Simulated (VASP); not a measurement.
# ZnNi (P4/mmm) in VASP: single point with PBEsol

Aim: the single point of ZnNi with PBEsol.

Program: VASP 6.6.1. These are calculated values, not measurements. Logs are shortened: lines on timing, memory, paths and dates and some standing lists are left out, and cuts for length are marked.

## 1. The cell of the first run

Symmetry: P4/mmm, No. 123, tetragonal system. The conventional cell has a = 2.754 Å, b = 2.754 Å, c = 3.214 Å, α = 90.00°, β = 90.00°, γ = 90.00°. Within 3.3 Å of Zn (site symmetry 4/mmm) lie 8 Ni at 2.52 Å and 6 Zn at 2.75 to 3.21 Å. Within 3.3 Å of Ni (site symmetry 4/mmm) lie 8 Zn at 2.52 Å and 6 Ni at 2.75 to 3.21 Å.

## 2. Single point, PBEsol, collinear spin, ferromagnetic start

Input file INCAR:

```
SYSTEM = ZnNi
PREC     = Accurate       ! precision mode
ENCUT    = 600            ! plane-wave cutoff, eV
EDIFF    = 1E-6           ! SCF threshold, eV
ISMEAR   = 0              ! smearing method
SIGMA    = 0.1            ! smearing width, eV
LREAL    = .False.        ! projectors in reciprocal space
LASPH    = .True.         ! aspherical terms in the spheres
NELM     = 200            ! most SCF steps
ALGO     = Normal         ! electronic algorithm
ISIF     = 2              ! what is computed and relaxed
LWAVE    = .False.        ! write WAVECAR
LCHARG   = .False.        ! write CHGCAR
ISPIN    = 2              ! spin polarisation
MAGMOM   = 0 2            ! initial moments
LORBIT   = 11             ! projections on sites
LMAXMIX  = 4              ! l up to which the mixer works
GGA      = PS             ! functional
NBANDS   = 22             ! bands
GGA_COMPAT= .False.
```

Input file KPOINTS:

```
regular mesh
0
Gamma
  6 6 6
  0 0 0
```

Input file POSCAR:

```
ZnNi
1.0
    2.7541809127      0.0000000000      0.0000000000
    0.0000000000      2.7541809127      0.0000000000
    0.0000000000      0.0000000000      3.2140000000
Zn Ni
1 1
Direct
    0.5000000000      0.5000000000      0.5000000000
    0.0000000000      0.0000000000      0.0000000000
```

Potentials or basis: VASP PAW PBE potentials, release 64 (Zn, Ni).

On the command line:

```bash
$ cat potpaw_PBE.64/Zn/POTCAR potpaw_PBE.64/Ni/POTCAR > POTCAR
$ mpirun -np 1 vasp_std > vasp.out
```

OUTCAR:

```text
SYSTEM = ZnNi
   PREC = Accurate
   ENCUT = 600
   EDIFF = 1E-6
   ISMEAR = 0
   LREAL = .False.
   LASPH = .True.
   NELM = 200
   ISIF = 2
   ISPIN = 2
   LORBIT = 11
   GGA = PS

 ion  position               nearest neighbor table
   1  0.500  0.500  0.500-   2 2.52   2 2.52   2 2.52   2 2.52   2 2.52   2 2.52   2 2.52   2 2.52

   2  0.000  0.000  0.000-   1 2.52   1 2.52   1 2.52   1 2.52   1 2.52   1 2.52   1 2.52   1 2.52

  LATTYP: Found a simple tetragonal cell.
 ALAT       =     2.7541809127
 C/A-ratio  =     1.1669531167

  Lattice vectors:

 A1 = (   2.7541809127,   0.0000000000,   0.0000000000)
 A2 = (   0.0000000000,   2.7541809127,   0.0000000000)
 A3 = (   0.0000000000,   0.0000000000,   3.2140000000)

Analysis of symmetry for initial positions (statically):
=====================================================================
 Subroutine PRICEL returns:
 Original cell was already a primitive cell.

 Routine SETGRP: Setting up the symmetry group for a
 simple tetragonal supercell.

 Subroutine GETGRP returns: Found 16 space group operations
 (whereof 16 operations were pure point group operations)
 out of a pool of 16 trial point group operations.

The static configuration has the point symmetry D_4h.

Analysis of symmetry for dynamics (positions and initial velocities):
=====================================================================
 Subroutine PRICEL returns:
 Original cell was already a primitive cell.

 Routine SETGRP: Setting up the symmetry group for a
 simple tetragonal supercell.

 Subroutine GETGRP returns: Found 16 space group operations
 (whereof 16 operations were pure point group operations)
 out of a pool of 16 trial point group operations.

The dynamic configuration has the point symmetry D_4h.

Analysis of structural, dynamic, and magnetic symmetry:
=====================================================================
 Subroutine PRICEL returns:
 Original cell was already a primitive cell.

 Routine SETGRP: Setting up the symmetry group for a
 simple tetragonal supercell.

 Subroutine GETGRP returns: Found 16 space group operations
 (whereof 16 operations were pure point group operations)
 out of a pool of 16 trial point group operations.

The overall configuration has the point symmetry D_4h.

 Subroutine INISYM returns: Found 16 space group operations
 (whereof 16 operations are pure point group operations),
 and found     1 'primitive' translations

----------------------------------------------------------------------------------------

[... 111 lines left out ...]
     AMIX     =   0.40;   BMIX     =  1.00
     AMIX_MAG =   1.60;   BMIX_MAG =  1.00
  volume/ion in A,a.u.               =      12.19        82.26
  Fermi-wavevector in a.u.,A,eV,Ry     =   1.581996  2.989539 34.051467  2.502712
  Thomas-Fermi vector in A             =   2.681987
   LORBIT       =     11    0 simple, 1 ext, 2 COOP (PROOUT), +10 PAW based schemes
   GGA     = PS    functional components
   LHFCALC =     F    Hartree Fock is set to
   AEXX    =    0.0000 exact exchange contribution
   IVDW    =     0    specifies the selected vdW correction
   LEPSILON=     F    determine dielectric tensor
   LRPA    =     F    only Hartree local field effects (RPA)
 spin polarized calculation
 Gauss-broadening in eV      SIGMA  =   0.10
  energy-cutoff  :      600.00
  volume of cell :       24.38
 maximum number of plane-waves:       837
 NGX is ok and might be reduce to    24
   NGX = 11   NGY = 11   NGZ = 13

 number of electron      21.9999999 magnetization       0.0013603

 number of electron      21.9999999 magnetization      -0.0003096

 Free energy of the ion-electron system (eV)
  ---------------------------------------------------
  ext. energy  EPLUGINS =         0.00000000
  ---------------------------------------------------
  free energy    TOTEN  =        -8.21837448 eV

  energy without entropy =       -8.21270763  energy(sigma->0) =       -8.21554106

 E-fermi :   5.7663     XC(G=0): -12.8283

 val. band max:        5.7052471322   @ k =   0.5000   0.0000   0.3333
 cond. band min:       5.7824608719   @ k =   0.1667   0.0000   0.3333
 fundamental gap:      0.0772137397
 Fermi energy:         5.7662503729

 spin component 1

 k-point     1 :       0.0000    0.0000    0.0000
  band No.  band energies     occupation
      1      -4.2120      1.00000
      2      -1.7799      1.00000
      3      -1.6932      1.00000
      4      -0.9638      1.00000
      5      -0.9638      1.00000
      6      -0.8101      1.00000
[... 589 lines left out ...]
     21      28.9198      0.00000
     22      29.3971      0.00000

 [... further k-points ...]

 spin component 2

 k-point     1 :       0.0000    0.0000    0.0000
  band No.  band energies     occupation
      1      -4.2118      1.00000
      2      -1.7796      1.00000
      3      -1.6929      1.00000
      4      -0.9636      1.00000
      5      -0.9636      1.00000
      6      -0.8100      1.00000
[... 589 lines left out ...]
     21      28.9198      0.00000
     22      29.3974      0.00000

 [... further k-points ...]
[... 5 lines left out ...]
  --------------------------------------------------------------------------------------
  -------------------------------------------------------------------------------------
  Total       -1.3375071     -1.3375071     -1.0771841      0.0000000      0.0000000      0.0000000
  in kB      -87.8973672    -87.8973672    -70.7896421      0.0000000      0.0000000      0.0000000
  external PRESSURE =     -82.1947922 kB  Pullay stress =       0.0000000 kB

 VOLUME and BASIS-vectors are now :
 -----------------------------------------------------------------------------
  energy-cutoff  :      600.00
  volume of cell :       24.38
      direct lattice vectors                 reciprocal lattice vectors
     2.754180913  0.000000000  0.000000000     0.363084355  0.000000000  0.000000000
     0.000000000  2.754180913  0.000000000     0.000000000  0.363084355  0.000000000
     0.000000000  0.000000000  3.214000000     0.000000000  0.000000000  0.311138768

 POSITION                                       TOTAL-FORCE (eV/Angst)
 -----------------------------------------------------------------------------------
      1.37709      1.37709      1.60700         0.000000      0.000000      0.000000
      0.00000      0.00000      0.00000         0.000000      0.000000      0.000000
 -----------------------------------------------------------------------------------
    total drift:                                0.000000      0.000000     -0.000000

  FREE ENERGIE OF THE ION-ELECTRON SYSTEM (eV)
  ---------------------------------------------------
  free  energy   TOTEN  =        -8.2183744823 eV

  energy  without entropy=       -8.2127076289  energy(sigma->0) =       -8.21554106

 total charge

# of ion       s       p       d       tot
------------------------------------------
    1        0.607   0.544   9.747  10.898
    2        0.425   0.416   8.419   9.260
--------------------------------------------------
tot          1.033   0.959  18.166  20.158

 magnetization (x)

# of ion       s       p       d       tot
------------------------------------------
    1       -0.000  -0.000   0.000  -0.000
    2        0.000   0.000   0.000   0.000
--------------------------------------------------
tot         -0.000   0.000   0.000   0.000
```

stdout:

```text
POSCAR found type information on POSCAR ZnNi
 POSCAR found :  2 types and       2 ions
 scaLAPACK will be used
 -----------------------------------------------------------------------------
|                                                                             |
|                                                                             |
|     You enforced a specific xc type in the INCAR file but a different       |
|     I HOPE YOU KNOW WHAT YOU ARE DOING!                                     |
|                                                                             |
 -----------------------------------------------------------------------------

 LDA part: xc-table for (Slater+PW92), standard interpolation
 POSCAR, INCAR and KPOINTS ok, starting setup
 FFT: planning ... GRIDC
 FFT: planning ... GRID_SOFT
 FFT: planning ... GRID
 WAVECAR not read
 entering main loop
```

Wall time 26 s (1 thread of Intel Xeon 8481C, shared host); peak memory 0.18 GiB.

What came out:

- Free energy: -8.2184 eV
- Pressure: -8.2 GPa
- Band gap on the k mesh: zero (filled and empty bands overlap)
- Net moment: 0.00 μB per cell
- Valence electrons inside the program's atomic spheres: Zn 10.90; Ni 9.26

Caveat: the k points lie up to 0.38 Å⁻¹ apart, too coarse for converged energies and pressures of a metal; the moments typed at the start vanished in this run; the PAW data sets were made with another functional, which shifts forces and pressure a little.

The gap in the log of VASP goes by the Fermi energy; the results here count the filled bands.